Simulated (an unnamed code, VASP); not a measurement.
# Cross-check of AlAs between VASP and the unnamed code, part 2 of 2

Wanted: the spread between two codes on one cell, functional and k mesh. The cell is taken from a series of runs on this material, whose earlier steps may have relaxed, scaled, displaced or heated it; both programs get it as it stands.

VASP 6.6.1 and the unnamed code.

So far: Starting point; VASP: zone-centre phonons, PBE.

**3. The unnamed code: zone-centre phonons, PBE**

Level of this step: the unnamed code beside VASP: Kohn-Sham DFT, plane waves, PBE (unnamed code).

The unnamed code runs on its PAW soft_1 files.

The same cell, functional and mesh now go to the unnamed code, which takes its cutoff from its data sets.

Contents of input.yaml:

```yaml
crystal:
  lattice:
    - [0.0, 2.882986849, 2.882986849]
    - [2.882986849, 0.0, 2.882986849]
    - [2.882986849, 2.882986849, 0.0]
  atoms:
    - { symbol: Al, position: [0.0, 0.0, 0.0] }
    - { symbol: As, position: [0.75, 0.75, 0.75] }
kpoints:
  mp_grid: { grid: [12, 12, 12] }
hamiltonian:
  xc: pbe
  pseudopotentials: { kind: paw, paw: { folder: soft_1 } }
scf:
  occupations: { method: fixed }
output:
  eigenvalues: true
phonons:
  method: dfpt
  dielectric: true
  rigid_motions: translations
```

Started as:

```
> dft run input.yaml --threads 4 --pin off --max-ram 10240MiB --backend cpu --events-out ev --progress --plain --runs-dir out
```

Numbers of over 12 decimals in the logs are rounded to 6 here.

Log:

```text
Engine: dft, aarch64-unknown-linux-gnu
Pseudopotentials: kind: paw
Pseudopotential: Al, paw, valence charge 3, recommended cutoff 420 eV (normal), soft_1/Al.paw
Pseudopotential: As, paw, valence charge 15, recommended cutoff 420 eV (normal), soft_1/As.paw
Functional definition: PBE
  parameter kappa = 0.804
  parameter beta = 0.066725
  exchange = pbe_x(kappa = kappa, mu = beta*pi^2/3)
  correlation = pbe_c(beta = beta)
Crystal: 2 atoms, lattice volume = 47.925 Å³
Basis set: ecut = 420 eV, 941 PW (Γ), exchange–correlation on 60×60×60 points (8 copies of the dense FFT grid, shifted against one another)
Bands: 13, of which v1, the nominal top of the filled ones, is band 9 counted from 1 (8 counted from 0)
Symmetry: 24 space group operations
k-points: 280 of 1728 (irreducible under 4 space group operations, time reversal used)
Non-local potential: Al, projectors of the file, l = 0: 2, l = 1: 2, l = 2: 1
Non-local potential: As, projectors of the file, l = 0: 2, l = 1: 2, l = 2: 3, l = 3: 1
PAW form: soft (Blöchl's): semilocal exchange-correlation on the pseudo side does not see the compensation charge
PAW one-centre angular grid: Al, 110 points (default); XC on 64 Gauss nodes
PAW one-centre angular grid: As, 590 points (default); XC on 64 Gauss nodes
Initial density: superposition of atomic densities (chi_scale 0.1, normalization cell, long waves kept (reshape's long-wave potential 0.00 eV rms))
Initial wavefunctions: pseudopotential atomic-orbital guess
Functional: x = pbe(κ = 0.804, μ = 0.219515), c = pbe(β = 0.066725)
SCF iter   1: F=—  HF=-5394.734885 eV  |F-HF|=—  |Δ(HF+E_count)|=         —  Δρ=3.43e-2  dr2=6.44e-1  ethr=3.10e-3  ⟨swp⟩=4.6  Hψ=18720  notcnv=0  defer=484
preconditioner: auto → none  [insulator: Δε(μ)=1.755 eV  Ē_g=9.803 eV  n_scr=14 (ndim 8)  ℏωp=15.2 eV  f_vac=0.000  ε∞_Penn≈3.4]
SCF iter   2: F=—  HF=-5394.630152 eV  |F-HF|=—  |Δ(HF+E_count)|=   1.05e-1  Δρ=1.59e-2  dr2=9.06e-2  ethr=3.10e-3  ⟨swp⟩=2.0  Hψ=6557  notcnv=0  defer=509
SCF iter   3: F=—  HF=-5394.623242 eV  |F-HF|=—  |Δ(HF+E_count)|=   6.91e-3  Δρ=4.27e-3  dr2=1.04e-2  ethr=5.03e-4  ⟨swp⟩=3.0  Hψ=6767  notcnv=0  defer=513
SCF iter   4: F=—  HF=-5394.620548 eV  |F-HF|=—  |Δ(HF+E_count)|=   2.69e-3  Δρ=7.49e-4  dr2=1.41e-4  ethr=5.75e-5  ⟨swp⟩=2.0  Hψ=6732  notcnv=0  defer=548
SCF iter   5: F=—  HF=-5394.620595 eV  |F-HF|=—  |Δ(HF+E_count)|=   4.67e-5  Δρ=2.02e-4  dr2=7.87e-6  ethr=7.81e-7  ⟨swp⟩=2.4  Hψ=5092  notcnv=0  defer=548
SCF iter   6: F=—  HF=-5394.620602 eV  |F-HF|=—  |Δ(HF+E_count)|=   7.04e-6  Δρ=2.12e-5  dr2=1.15e-7  ethr=4.37e-8  ⟨swp⟩=2.1  Hψ=4544  notcnv=0
SCF iter   7: F=—  HF=-5394.620602 eV  |F-HF|=—  |Δ(HF+E_count)|=   2.64e-7  Δρ=1.79e-6  dr2=1.90e-9  ethr=6.41e-10  ⟨swp⟩=2.0  Hψ=6160  notcnv=0
SCF iter   8: F=-5394.620602 eV  HF=-5394.620602 eV  |F-HF|=2.91e-11  |Δ(HF+E_count)|=   2.01e-9  Δρ=2.26e-7  dr2=2.44e-11  ethr=1.00e-12  ⟨swp⟩=8.2  Hψ=22133  notcnv=0
SCF 1 converged in 8 iterations: F = -5394.620602 eV  dr2 = 2.44e-11
  greatest PAW one-centre occupation: 0.999 electrons in one spin orbital (limit 2), on the As atom at site 1 (counted from 0), in its partial waves of l = 2
NSCF: frozen V_eff on 1 k-points
DFPT response loops at Γ: preconditioner auto → none (the input reference at scf.mixing.eps_inf says where Resta's filter doesn't serve); β = 0.50; Broyden in place of MSR1
── the response to a field inside a basis, on 12×12×12 k-points: an SCF that follows is theirs, and a resumed run solves both again ──
Bands: 10, of which v1, the nominal top of the filled ones, is band 9 counted from 1 (8 counted from 0)
k-points: 182 of 1728 (irreducible under 6 space group operations, time reversal used)
Initial density: handed on by an earlier stage of this run
Initial wavefunctions: pseudopotential atomic-orbital guess (no wavefunctions were taken with the density)
Eigensolver: Dense (182 Hₖ)
SCF iter   1: F=—  HF=-5394.619125 eV  |F-HF|=—  |Δ(HF+E_count)|=         —  Δρ=6.32e-5  dr2=7.33e-7  ethr=1.00e-1
preconditioner: auto → none  [insulator: Δε(μ)=1.622 eV  Ē_g=7.483 eV  n_scr=14 (ndim 8)  ℏωp=15.2 eV  f_vac=0.007  ε∞_Penn≈5.1]
SCF iter   2: F=—  HF=-5394.619126 eV  |F-HF|=—  |Δ(HF+E_count)|=   6.43e-7  Δρ=3.52e-5  dr2=2.53e-7  ethr=4.07e-9
SCF iter   3: F=-5394.619126 eV  HF=-5394.619126 eV  |F-HF|=1.63e-8  |Δ(HF+E_count)|=   3.24e-7  Δρ=7.98e-6  dr2=2.64e-8  ethr=1.40e-9
SCF 1 converged in 3 iterations: F = -5394.619126 eV  dr2 = 2.64e-8
DFPT response loops at Γ: mixed as the last ones told, above
WARN: field response: ε∞ stands inside a basis, on 12×12×12 points; the force constants stand on the 12×12×12 k-mesh, whose period is 12.87 times the interband length at k = (0.0000, 0.0000, 0.0000), direct gap 1.627 eV, under 14: take them and everything formed from them as unconverged, and compare with a denser kpoints.mp_grid
SCF converged after 8 iterations
Free energy (F): -5394.620602 eV
Harris-Foulkes:  -5394.620602 eV  (|F-HF|=2.91e-11)
Internal energy: -5394.620602 eV  (E = F + TS)
E sigma→0 (E₀):  -5394.620602 eV
Fermi energy:    5.533791 eV
--- Per-component energies (eV) ---
  E_band       = -280.413276
  E_kinetic    = 119.401191
  E_local      = -2422.500568  (includes V_loc(G=0)·N_el)
  E_nonlocal   = -383.329962
  E_hartree    = 1312.165589
  E_xc         = -107.622649
  E_vxc        = -102.301059  (∫ρ·V_xc dr)
  E_paw        = -2482.962300  (= ΣΔE_a)
  E_vpaw       = -116.014376  (= ΣTr[D̂ρ^β])
  E_aug_tail   = -0.000004  (compensation charges beyond the density's cutoff)
  E_ewald      = -1429.771899
  E_smearing   = -0.000000  (= −TS)
  E_closure    = -0.000000  (closes the sum)
  Σ components = -5394.620602   (vs F -5394.620602, Δ=0.00e0)
--- Band table (eV; the first three rows and the last of 280) ---
  k-point 0: bands = [... 5 lower, -6.0290, 5.5338, 5.5338, 5.5338, 7.1603, 9.7423, 9.7423, 9.7423]
  k-point 1: bands = [... 5 lower, -5.9654, 4.7370, 5.4620, 5.4620, 7.7325, 9.8339, 9.8719, 9.8719]
  k-point 2: bands = [... 5 lower, -5.7808, 3.4703, 5.2862, 5.2862, 8.0741, 10.1579, 10.1579, 10.4964]
  k-point 279: bands = [... 5 lower, -4.2164, 0.6025, 2.5704, 2.9003, 9.8426, 10.8957, 11.0450, 11.5376]
--- Phonons (Γ-DFPT): 2 representative perturbations + reference, on 280 of 1728 k-points (Σ response iterations 6) ---
  k mesh reduced under 4 symmetry operations, with k and −k counted as one. Each operation leaves every solved perturbation unchanged. A smaller set is not considered because the run solves the response to a homogeneous field
  ASR residual: 1.245e-4 → 0.000e0 eV/Å²; symmetrization residual: 1.537e-6 eV/Å²
  ASR residual per site (eV/Å²): 2.42e-5 1.24e-4
  Γ frequencies (cm⁻¹): 0.00 0.00 0.00 337.60 337.60 337.60
  ε∞ (high-frequency dielectric tensor):
        9.637516     0.000000     0.000000
        0.000000     9.637516     0.000000
        0.000000     0.000000     9.637516
  ε⁰ (static dielectric tensor: ions relaxed, cell fixed):
       11.790106     0.000000     0.000000
        0.000000    11.790106     0.000000
        0.000000     0.000000    11.790106
  ε⁰ − ε∞ (ionic part):
        2.152589    -0.000000     0.000000
       -0.000000     2.152589     0.000000
        0.000000     0.000000     2.152589
  softest optical mode at Γ: 337.60 cm⁻¹; the repairs (sum rule, projections) moved no ω² at Γ by more than (0.74 cm⁻¹)²
  Born effective charges Z* (e; rows j = field, columns β = displacement):
    site 0:
         2.17718   -0.00000    0.00000
        -0.00000    2.17718   -0.00000
        -0.00000    0.00000    2.17718
    site 1:
        -2.17718    0.00000   -0.00000
         0.00000   -2.17718    0.00000
         0.00000   -0.00000   -2.17718
  Z* charge neutrality: 4.467e-5 e pre-enforcement
  solved inside a basis spanned on kpoints, on 12×12×12 k-points, its susceptibility summed on 16×16×16: ε∞ is read to err by 2.9e-2, Z* by 1.6e-2 e (field_mesh: kpoints solves on kpoints); Z* is corrected for what the basis lacks
  optical modes at Γ without the LO–TO term, one row a degenerate level:
      ω (cm⁻¹)  modes    IR ((D/Å)²/amu)
        337.60      3            16.5382
  optical modes at Γ + LO–TO along q̂ = [1.0000, 0.0000, 0.0000]:
      ω (cm⁻¹)  modes    IR ((D/Å)²/amu)
        337.60      2            11.0255
        373.40      1             5.5127
  optical modes at Γ + LO–TO along q̂ = [0.0000, 1.0000, 0.0000]:
      ω (cm⁻¹)  modes    IR ((D/Å)²/amu)
        337.60      2            11.0255
        373.40      1             5.5127
  optical modes at Γ + LO–TO along q̂ = [0.0000, 0.0000, 1.0000]:
      ω (cm⁻¹)  modes    IR ((D/Å)²/amu)
        337.60      2            11.0255
        373.40      1             5.5127
```

It took 37 s on 4 threads of Arm Neoverse V1, shared host; peak memory 0.88 GiB.

**4. Comparison**

Known differences besides the potentials themselves: fixed occupations in the unnamed code, narrow Gaussian smearing in VASP; VASP's response is taken on the typed mesh, the unnamed code refines its own for the field response alone; the data sets hold 18 valence electrons in the unnamed code (on its PAW soft_1 files) and 8 in VASP; the cutoff is 420 eV in the unnamed code and 500 eV in VASP. Total energies have different zeros and are not compared.

Both answers:

```
                                     quantity  unnamed  VASP  difference
                                        ε∞ xx    9.64   9.73     -0.94 %
                                        ε∞ yy    9.64   9.73     -0.94 %
                                        ε∞ zz    9.64   9.73     -0.94 %
Born charge of Al1 (mean of the diagonal) (e)    2.18   2.16       +0.01
Born charge of As2 (mean of the diagonal) (e)   -2.18  -2.16       -0.01
                   optical mode 1 to 3 (cm⁻¹)   337.6  339.0     -0.41 %
```

Modes are paired by rising frequency, not by their patterns, so a pair may set unlike modes beside each other; they are those without the splitting of longitudinal modes.

**5. Results**

```yaml
r_m_s_difference_of_the_optical_zone_centre_modes_each_program_s_sorted_by_frequency_zone_centre_phonons_pbe: 1.4 cm⁻¹
difference_in_eps_infinity_xx_zone_centre_phonons_pbe: -0.9 %
```

What this shows: The r.m.s. difference of the optical zone-centre modes, each program's sorted by frequency is 1.4 cm⁻¹ (zone-centre phonons, PBE). The data sets hold unlike numbers of valence electrons (18 in the unnamed code and 8 in VASP), so part of the differences may come from the potentials. Among the rows given in per cent, the largest difference of the zone-centre phonons, PBE pair is in ε∞ xx, -0.9 %. How closely two codes agree says nothing of how well the functional describes the real material.

[Lines on the potential files, build, host, timing and source positions are cut from VASP's logs without a mark.]

[Logs are printed without paths, hosts, clocks, repeated set-up lines and the standing remarks that a program may print on its own settings, such as how far it seeks lower states.]

[Hosts, paths, dates, database ids (printed as entryN), source tags and the programs' standing remarks are cut or masked in the printed files.]

[VASP runs that did not converge can be left out without a line of their own.]
